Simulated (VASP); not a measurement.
# Rb2Te: band edges, masses and strain

Wanted: where the band edges of Rb2Te lie, how heavy the carriers are and how strain moves the gap. The start is a computed cell from the Materials Project.

Main program and level: VASP 6.6.1; LDA; plane waves and PAW (Rb_sv, Te), in the first sound run; inputs show where later runs differ.

**1. Set-up**

The structure is cubic, space group Fm-3m (No. 225). The conventional cell has a = 8.562 Å, b = 8.562 Å, c = 8.562 Å, α = 90.00°, β = 90.00°, γ = 90.00°. Rb has 4 Te at 3.71 Å nearest. Nearest to Te lie 8 Rb at 3.71 Å. Farther neighbours and most contacts between anions are not listed.

**2. Relaxation of the atoms**

The cell is kept as given; the atoms are relaxed first, so that no residual force shifts the band edges.

INCAR reads:

```
SYSTEM = Rb2Te
PREC = Accurate
ENCUT = 400
EDIFF = 1E-06
NELM = 100
ISMEAR = 0
SIGMA = 0.02
LREAL = .FALSE.
ALGO = Normal
GGA = CA
NBANDS = 18
LORBIT = 11
LWAVE = .FALSE.
LCHARG = .FALSE.
KPAR = 4
IBRION = 2
NSW = 40
ISIF = 2
EDIFFG = -0.005
```

POSCAR reads:

```
Rb2Te
1.0
    0.0000000000      4.2811040000      4.2811040000
    4.2811040000      0.0000000000      4.2811040000
    4.2811040000      4.2811040000      0.0000000000
Rb Te
2 1
Direct
    0.2500000000      0.2500000000      0.2500000000
    0.7500000000      0.7500000000      0.7500000000
    0.0000000000      0.0000000000      0.0000000000
```

KPOINTS reads:

```
Automatic mesh
0
Gamma
6 6 6
0 0 0
```

PAW data sets: Rb_sv and Te (LDA family, release 64).

On the command line:

```console
$ mpirun -np 4 vasp_std
```

Output:

```text
[banner, memory and clock lines left out]
running    4 mpi-ranks, on    1 nodes
 distrk:  each k-point on    1 cores,    4 groups
 distr:  one band on    1 cores,    1 groups

 POSCAR found type information on POSCAR RbTe
 POSCAR found :  2 types and       3 ions
 LDA part: xc-table for (Slater(with rela. corr.)+CA(PZ))
 , standard interpolation
 POSCAR, INCAR and KPOINTS ok, starting setup
 FFT: planning ... GRIDC
 FFT: planning ... GRID_SOFT
 FFT: planning ... GRID
 WAVECAR not read
 entering main loop
       N       E                     dE             d eps       ncg     rms          rms(c)
DAV:   1     0.124916665357E+03    0.12492E+03   -0.83788E+03   576   0.855E+02
DAV:   2     0.267564341720E+01   -0.12224E+03   -0.11950E+03   650   0.195E+02
DAV:   3    -0.947239631691E+01   -0.12148E+02   -0.12117E+02   932   0.577E+01
DAV:   4    -0.975295250857E+01   -0.28056E+00   -0.28042E+00   820   0.878E+00
DAV:   5    -0.976410300034E+01   -0.11150E-01   -0.11150E-01   874   0.124E+00    0.384E+00
DAV:   6    -0.903994431094E+01    0.72416E+00   -0.14542E+00   652   0.397E+00    0.280E+00
DAV:   7    -0.891342329865E+01    0.12652E+00   -0.10127E+00   658   0.288E+00    0.157E+00
DAV:   8    -0.892103384786E+01   -0.76105E-02   -0.19993E-01   624   0.143E+00    0.288E-01
DAV:   9    -0.891404223980E+01    0.69916E-02   -0.45305E-02   642   0.586E-01    0.240E-01
DAV:  10    -0.891485455026E+01   -0.81231E-03   -0.41956E-03   768   0.193E-01    0.850E-02
DAV:  11    -0.891559848795E+01   -0.74394E-03   -0.95984E-04   608   0.148E-01    0.367E-02
DAV:  12    -0.891560253168E+01   -0.40437E-05   -0.11907E-04   798   0.518E-02    0.161E-02
DAV:  13    -0.891562991972E+01   -0.27388E-04   -0.44504E-05   620   0.292E-02    0.118E-02
DAV:  14    -0.891562808061E+01    0.18391E-05   -0.91161E-06   686   0.114E-02    0.700E-03
DAV:  15    -0.891562830869E+01   -0.22807E-06   -0.70479E-07   532   0.435E-03
   1 F= -.89156283E+01 E0= -.89156283E+01  d E =-.891563E+01
 curvature:   0.00 expect dE= 0.000E+00 dE for cont linesearch  0.000E+00
 trial: gam= 0.00000 g(F)=  0.636E-51 g(S)=  0.000E+00 ort = 0.000E+00 (trialstep = 0.100E+01)
 search vector abs. value=  0.100E-09
 reached required accuracy - stopping structural energy minimisation
```

Elapsed: 5 s, on 4 MPI ranks of Intel Xeon 6975P-C (Granite Rapids), shared host; peak memory 0.79 GiB.

The logs omit lines about the potential files and the build; timing stands in the text.

OUTCAR, selected parts (step 2):

```text
ion  position               nearest neighbor table
   1  0.250  0.250  0.250-   3 3.71   3 3.71   3 3.71   3 3.71   2 4.28   2 4.28   2 4.28   2 4.28
                             2 4.28   2 4.28
   2  0.750  0.750  0.750-   3 3.71   3 3.71   3 3.71   3 3.71   1 4.28   1 4.28   1 4.28   1 4.28
                             1 4.28   1 4.28
   3  0.000  0.000  0.000-   1 3.71   2 3.71   2 3.71   2 3.71   2 3.71   1 3.71   1 3.71   1 3.71

  LATTYP: Found a face centered cubic cell.
 ALAT       =     8.5622080000

 Subroutine GETGRP returns: Found 48 space group operations
 (whereof 48 operations were pure point group operations)

The static configuration has the point symmetry O_h .

 Found     16 irreducible k-points:

   k-points           NKPTS =     16   k-points in BZ     NKDIM =     16   number of bands    NBANDS=     18

   dimension x,y,z NGX =    40 NGY =   40 NGZ =   40
   dimension x,y,z NGXF=    80 NGYF=   80 NGZF=   80

   ENCUT  =  400.0 eV  29.40 Ry    5.42 a.u.   9.87  9.87  9.87*2*pi/ulx,y,z

   NELECT =      24.0000    total number of electrons

 k-points in reciprocal lattice and weights: Automatic mesh
   0.00000000  0.00000000  0.00000000       0.005
   0.16666667  0.00000000  0.00000000       0.037
   0.33333333  0.00000000  0.00000000       0.037
   0.50000000  0.00000000  0.00000000       0.019
   0.16666667  0.16666667  0.00000000       0.028
   0.33333333  0.16666667  0.00000000       0.111
   0.50000000  0.16666667  0.00000000       0.111
  -0.33333333  0.16666667  0.00000000       0.111
  -0.16666667  0.16666667  0.00000000       0.056
[...]
-0.33333333  0.33333333  0.16666667       0.111
  -0.33333333  0.50000000  0.16666667       0.056

 average (electrostatic) potential at core
       1 -37.8778       2 -37.8778       3 -93.0415

 E-fermi :  -0.1633

 k-point     1 :       0.0000    0.0000    0.0000
  band No.  band energies     occupation
    ...
      8     -10.6969      2.00000
      9      -8.9123      2.00000
     10      -0.5214      2.00000
     11      -0.5214      2.00000
     12      -0.5214      2.00000
     13       1.3459      0.00000
     14       3.9223      0.00000
     15       3.9223      0.00000
     16       5.8862      0.00000
     17       5.8862      0.00000
    ...

 k-point     2 :       0.1667    0.0000    0.0000
  band No.  band energies     occupation
    ...
      8     -10.7107      2.00000
      9      -8.8587      2.00000
     10      -0.7019      2.00000
     11      -0.4903      2.00000
     12      -0.4903      2.00000
     13       1.8562      0.00000
     14       3.9626      0.00000
     15       3.9626      0.00000
     16       5.2848      0.00000
     17       5.6463      0.00000
    ...

 k-point     3 :       0.3333    0.0000    0.0000
  band No.  band energies     occupation
    ...
      8     -10.7472      2.00000
      9      -8.7605      2.00000
     10      -0.8889      2.00000
     11      -0.4269      2.00000
     12      -0.4269      2.00000
     13       2.7350      0.00000
     14       4.1077      0.00000
     15       4.1077      0.00000
     16       4.2988      0.00000
     17       5.4117      0.00000
    ...

  Total       -1.2090582     -1.2090582     -1.2090582      0.0000000      0.0000000      0.0000000
  in kB      -12.3441290    -12.3441290    -12.3441290      0.0000000      0.0000000      0.0000000
  external PRESSURE =     -12.3441290 kB  Pullay stress =       0.0000000 kB

  energy-cutoff  :      400.00
  volume of cell :      156.93
      direct lattice vectors                 reciprocal lattice vectors
     0.000000000  4.281104000  4.281104000    -0.116792304  0.116792304  0.116792304
     4.281104000  0.000000000  4.281104000     0.116792304 -0.116792304  0.116792304
     4.281104000  4.281104000  0.000000000     0.116792304  0.116792304 -0.116792304

 POSITION                                       TOTAL-FORCE (eV/Angst)
 -----------------------------------------------------------------------------------
      2.14055      2.14055      2.14055        -0.000000     -0.000000     -0.000000
      6.42166      6.42166      6.42166         0.000000     -0.000000      0.000000
      0.00000      0.00000      0.00000         0.000000      0.000000      0.000000
 -----------------------------------------------------------------------------------
    total drift:                                0.000000     -0.000000      0.000000

  FREE ENERGIE OF THE ION-ELECTRON SYSTEM (eV)
  ---------------------------------------------------
  free  energy   TOTEN  =        -8.9156283087 eV

  energy  without entropy=       -8.9156283087  energy(sigma->0) =       -8.91562831

 reached required accuracy - stopping structural energy minimisation

 total charge
# of ion       s       p       d       tot
------------------------------------------
    1        1.947   5.328   0.026   7.301
    2        1.947   5.328   0.026   7.301
    3        1.348   2.075   0.001   3.424
--------------------------------------------------
tot          5.242  12.730   0.054  18.026

[... 3 further parts left out ...]
```

The gap is read on the k-mesh alone, so it is an upper bound where the band edges lie off the mesh. The run keeps the 48 symmetry operations of its start, so it cannot find a distortion of lower symmetry.

The forces vanish from the start, and no atom moves.

Numbers from this step:

```
SCF cycles                     : 15
electrons                      : 24
bands                          : 18
irreducible k-points           : 16
symmetry operations            : 48
free energy (TOTEN)            : -8.916 eV
Fermi energy                   : -0.1633 eV
pressure                       : -1.234 GPa
metallic                       : no
valence top at k               : 0.5, 0.5, 0
conduction bottom at k         : 0, 0, 0
least direct gap at k          : 0, 0, 0
gap on the k-mesh              : 1.662 eV
least direct gap on the k-mesh : 1.867 eV
```

**3. Bands on a dense mesh**

A dense even mesh and a path are solved together, since either alone can miss a band edge.

INCAR: that of step 2 with these lines changed.

```diff
@@ -10,3 +10,3 @@
 GGA = CA
-NBANDS = 18
+NBANDS = 25
 LORBIT = 11
@@ -15,5 +15,2 @@
 KPAR = 4
-IBRION = 2
-NSW = 40
 ISIF = 2
-EDIFFG = -0.005
```

POSCAR is that of step 2.

KPOINTS reads:

```
Automatic mesh
0
Gamma
8 8 8
0 0 0
```

KPOINTS_OPT reads:

```
Line mode
24
Line-mode
Reciprocal
  0.00000000   0.00000000   0.00000000 GAMMA
  0.50000000   0.00000000   0.50000000 X

  0.50000000   0.00000000   0.50000000 X
  0.50000000   0.25000000   0.75000000 W

  0.50000000   0.25000000   0.75000000 W
  0.37500000   0.37500000   0.75000000 K

  0.37500000   0.37500000   0.75000000 K
  0.00000000   0.00000000   0.00000000 GAMMA

  0.00000000   0.00000000   0.00000000 GAMMA
  0.50000000   0.50000000   0.50000000 L

  0.50000000   0.50000000   0.50000000 L
  0.62500000   0.25000000   0.62500000 U

  0.62500000   0.25000000   0.62500000 U
  0.50000000   0.25000000   0.75000000 W

  0.50000000   0.25000000   0.75000000 W
  0.50000000   0.50000000   0.50000000 L

  0.50000000   0.50000000   0.50000000 L
  0.37500000   0.37500000   0.75000000 K

  0.62500000   0.25000000   0.62500000 U
  0.50000000   0.00000000   0.50000000 X
```

On the command line:

```console
$ mpirun -np 4 vasp_std
```

Output:

```text
[... set-up lines as in an earlier step ...]
 entering main loop
       N       E                     dE             d eps       ncg     rms          rms(c)
DAV:   1     0.106113601933E+03    0.10611E+03   -0.80966E+03  1450   0.620E+02
DAV:   2     0.251385787103E+00   -0.10586E+03   -0.10261E+03  1796   0.152E+02
DAV:   3    -0.953338248368E+01   -0.97848E+01   -0.97454E+01  2464   0.388E+01
DAV:   4    -0.975596774334E+01   -0.22259E+00   -0.22246E+00  2004   0.571E+00
DAV:   5    -0.976412501572E+01   -0.81573E-02   -0.81569E-02  2263   0.822E-01    0.384E+00
DAV:   6    -0.904178584428E+01    0.72234E+00   -0.87418E-01  1809   0.286E+00    0.261E+00
DAV:   7    -0.891591421343E+01    0.12587E+00   -0.67850E-01  1799   0.210E+00    0.156E+00
DAV:   8    -0.892721173605E+01   -0.11298E-01   -0.16235E-01  1666   0.103E+00    0.525E-01
DAV:   9    -0.891425076529E+01    0.12961E-01   -0.47995E-02  1655   0.529E-01    0.149E-01
DAV:  10    -0.891528839391E+01   -0.10376E-02   -0.45564E-03  1855   0.196E-01    0.923E-02
DAV:  11    -0.891564071549E+01   -0.35232E-03   -0.11270E-03  1736   0.101E-01    0.387E-02
DAV:  12    -0.891562812186E+01    0.12594E-04   -0.87674E-05  2049   0.316E-02    0.273E-02
DAV:  13    -0.891563885664E+01   -0.10735E-04   -0.21575E-05  1725   0.183E-02    0.117E-02
DAV:  14    -0.891563478953E+01    0.40671E-05   -0.25628E-05  1558   0.130E-02    0.705E-03
DAV:  15    -0.891563459638E+01    0.19316E-06   -0.29768E-06  1481   0.545E-03
   1 F= -.89156346E+01 E0= -.89156346E+01  d E =-.265507E-44
 Start KPOINTS_OPT (optional k-point list driver)
k-point batch [1-29\240]
       N       E                     dE             ncg
DAV:   1    -0.413764877008E+04   -0.12823E+05     1450
DAV:   2    -0.719512823347E+04   -0.30575E+04     1863
DAV:   3    -0.744788852006E+04   -0.25276E+03     2387
DAV:   4    -0.745452459388E+04   -0.66361E+01     2092
DAV:   5    -0.745474411578E+04   -0.21952E+00     2259
DAV:   6    -0.745474650327E+04   -0.23875E-02     2002
DAV:   7    -0.745474655379E+04   -0.50524E-04     2300
DAV:   8    -0.745474655457E+04   -0.77750E-06     1673
[...]
k-point batch [233-240\240]
       N       E                     dE             ncg
DAV:   1     0.951239267015E+04   -0.50988E+04      400
DAV:   2     0.862471864044E+04   -0.88767E+03      497
DAV:   3     0.855580979734E+04   -0.68909E+02      660
DAV:   4     0.855410279445E+04   -0.17070E+01      568
DAV:   5     0.855404622279E+04   -0.56572E-01      631
DAV:   6     0.855404560115E+04   -0.62164E-03      576
DAV:   7     0.855404558975E+04   -0.11405E-04      632
DAV:   8     0.855404558956E+04   -0.18611E-06      512
```

Run time: 50 s. Hardware: 4 MPI ranks; peak memory 1.1 GiB.

OUTCAR, selected parts (step 3):

```text
The static configuration has the point symmetry O_h .

 Found     29 irreducible k-points:

   k-points           NKPTS =     29   k-points in BZ     NKDIM =     29   number of bands    NBANDS=     25

   NELECT =      24.0000    total number of electrons

 E-fermi :  -0.1222

 k-point     1 :       0.0000    0.0000    0.0000
  band No.  band energies     occupation
    ...
      8     -10.6967      2.00000
      9      -8.9126      2.00000
     10      -0.5215      2.00000
     11      -0.5215      2.00000
     12      -0.5215      2.00000
     13       1.3460      0.00000
     14       3.9224      0.00000
     15       3.9224      0.00000
     16       5.8863      0.00000
     17       5.8863      0.00000
    ...

 k-point     2 :       0.1250    0.0000    0.0000
  band No.  band energies     occupation
    ...
      8     -10.7046      2.00000
      9      -8.8808      2.00000
     10      -0.6383      2.00000
     11      -0.5033      2.00000
     12      -0.5033      2.00000
     13       1.6541      0.00000
     14       3.9438      0.00000
     15       3.9438      0.00000
     16       5.4917      0.00000
     17       5.8526      0.00000
    ...

  Total       -1.2082228     -1.2082228     -1.2082228      0.0000000     -0.0000000      0.0000000
  in kB      -12.3355997    -12.3355997    -12.3355997      0.0000000     -0.0000000      0.0000000
  external PRESSURE =     -12.3355997 kB  Pullay stress =       0.0000000 kB

 POSITION                                       TOTAL-FORCE (eV/Angst)
 -----------------------------------------------------------------------------------
      2.14055      2.14055      2.14055         0.000000     -0.000000      0.000000
      6.42166      6.42166      6.42166        -0.000000      0.000000     -0.000000
      0.00000      0.00000      0.00000        -0.000000     -0.000000     -0.000000
 -----------------------------------------------------------------------------------
    total drift:                                0.000000     -0.000000      0.000000

  FREE ENERGIE OF THE ION-ELECTRON SYSTEM (eV)
  ---------------------------------------------------
  free  energy   TOTEN  =        -8.9156345964 eV

  energy  without entropy=       -8.9156345964  energy(sigma->0) =       -8.91563460

[... 7 parts as in an earlier step ...]

[... 6 further parts left out ...]
```

Numbers from this step:

| Property | Result |
| --- | --- |
| bands | 25 |
| irreducible k-points | 29 |
| Fermi energy | -0.1222 eV |
| least gap on mesh and path | 1.662 eV |
| least direct gap on mesh and path | 1.868 eV |

The electronic bands at the labelled points (eV, zero at the valence-band top; v1 is the highest filled band, c1 the lowest empty one):

| point | v4 | v3 | v2 | v1 | c1 | c2 | c3 | c4 |
| --- | --- | --- | --- | --- | --- | --- | --- | --- |
| Γ | -8.60 | -0.21 | -0.21 | -0.21 | 1.66 | 4.24 | 4.24 | 6.20 |
| 0.48 of the way | -8.47 | -0.60 | -0.11 | -0.11 | 2.86 | 3.86 | 4.58 | 4.89 |
| X | -8.36 | -0.80 | 0.00 | 0.00 | 2.84 | 3.77 | 5.18 | 5.42 |
| 0.48 of the way | -8.36 | -0.70 | -0.12 | 0.00 | 2.91 | 3.92 | 4.98 | 5.40 |
| W | -8.36 | -0.42 | -0.42 | -0.01 | 3.01 | 4.38 | 4.38 | 5.26 |
| 0.48 of the way | -8.36 | -0.55 | -0.29 | -0.01 | 3.01 | 4.14 | 4.68 | 5.26 |
| K | -8.36 | -0.60 | -0.22 | -0.02 | 3.02 | 4.02 | 4.97 | 5.27 |
| 0.48 of the way | -8.45 | -0.53 | -0.17 | -0.12 | 3.05 | 4.14 | 4.36 | 5.14 |
| Γ | -8.60 | -0.21 | -0.21 | -0.21 | 1.66 | 4.24 | 4.24 | 6.20 |
| 0.48 of the way | -8.50 | -0.49 | -0.15 | -0.15 | 2.57 | 4.33 | 4.33 | 5.19 |
| L | -8.40 | -0.62 | -0.08 | -0.08 | 3.55 | 3.94 | 4.54 | 4.54 |
| 0.48 of the way | -8.38 | -0.55 | -0.21 | -0.06 | 3.44 | 3.89 | 4.72 | 4.72 |
| U | -8.36 | -0.60 | -0.22 | -0.02 | 3.02 | 4.02 | 4.97 | 5.27 |
| 0.52 of the way | -8.36 | -0.55 | -0.29 | -0.01 | 3.01 | 4.14 | 4.68 | 5.26 |
| W | -8.36 | -0.42 | -0.42 | -0.01 | 3.01 | 4.38 | 4.38 | 5.26 |
| 0.52 of the way | -8.38 | -0.53 | -0.25 | -0.05 | 3.36 | 3.99 | 4.66 | 4.78 |
| L | -8.40 | -0.62 | -0.08 | -0.08 | 3.55 | 3.94 | 4.54 | 4.54 |
| 0.48 of the way | -8.38 | -0.55 | -0.21 | -0.06 | 3.44 | 3.89 | 4.72 | 4.72 |
| K | -8.36 | -0.60 | -0.22 | -0.02 | 3.02 | 4.02 | 4.97 | 5.27 |
| jump to U | -8.36 | -0.60 | -0.22 | -0.02 | 3.02 | 4.02 | 4.97 | 5.27 |
| 0.48 of the way | -8.36 | -0.74 | -0.07 | -0.01 | 2.89 | 3.85 | 5.21 | 5.23 |
| X | -8.36 | -0.80 | 0.00 | 0.00 | 2.84 | 3.77 | 5.18 | 5.42 |

Of the projections kept (Rb, Te), the largest for each band there; the rest of the weight can lie on other orbitals:

| point | v4 | v3 | v2 | v1 | c1 | c2 | c3 | c4 |
| --- | --- | --- | --- | --- | --- | --- | --- | --- |
| Γ | Te 0.99 | Te 0.93 | Te 0.93 | Te 0.93 | Te 0.52 | Rb 0.90 | Rb 0.90 | Rb 0.62 |
| X | Te 0.89 | Te 0.90 | Te 0.91 | Te 0.91 | Rb 0.90 | Rb 0.88 | Rb 1.00 | Te 0.71 |
| W | Te 0.89 | Te 0.90 | Te 0.90 | Te 0.90 | Rb 0.82 | Rb 0.63 | Rb 0.63 | Rb 0.85 |
| K | Te 0.89 | Te 0.90 | Te 0.89 | Te 0.91 | Rb 0.80 | Rb 0.71 | Te 0.56 | Rb 0.86 |
| Γ | Te 0.99 | Te 0.93 | Te 0.93 | Te 0.93 | Te 0.52 | Rb 0.90 | Rb 0.90 | Rb 0.62 |
| L | Te 0.90 | Te 0.87 | Te 0.92 | Te 0.92 | Rb 0.67 | Te 0.62 | Rb 0.87 | Rb 0.87 |

At this level the gap is 1.66 eV.

The path shows an indirect gap of 1.66 eV (valence top at X, conduction bottom at Γ). The least direct gap is 1.87 eV.

(Continued in part 2 of 9.)

[Lines on the potential files, build, host, timing and source positions are cut from VASP's logs without a mark.]

[Logs are printed without paths, hosts, clocks, repeated set-up lines and the standing remarks that a program may print on its own settings, such as how far it seeks lower states.]

[Hosts, paths, dates, database ids (printed as entryN), source tags and the programs' standing remarks are cut or masked in the printed files.]

[In band tables of VASP the shares of atoms and orbitals are scaled to a sum of 1 inside the atoms' spheres.]
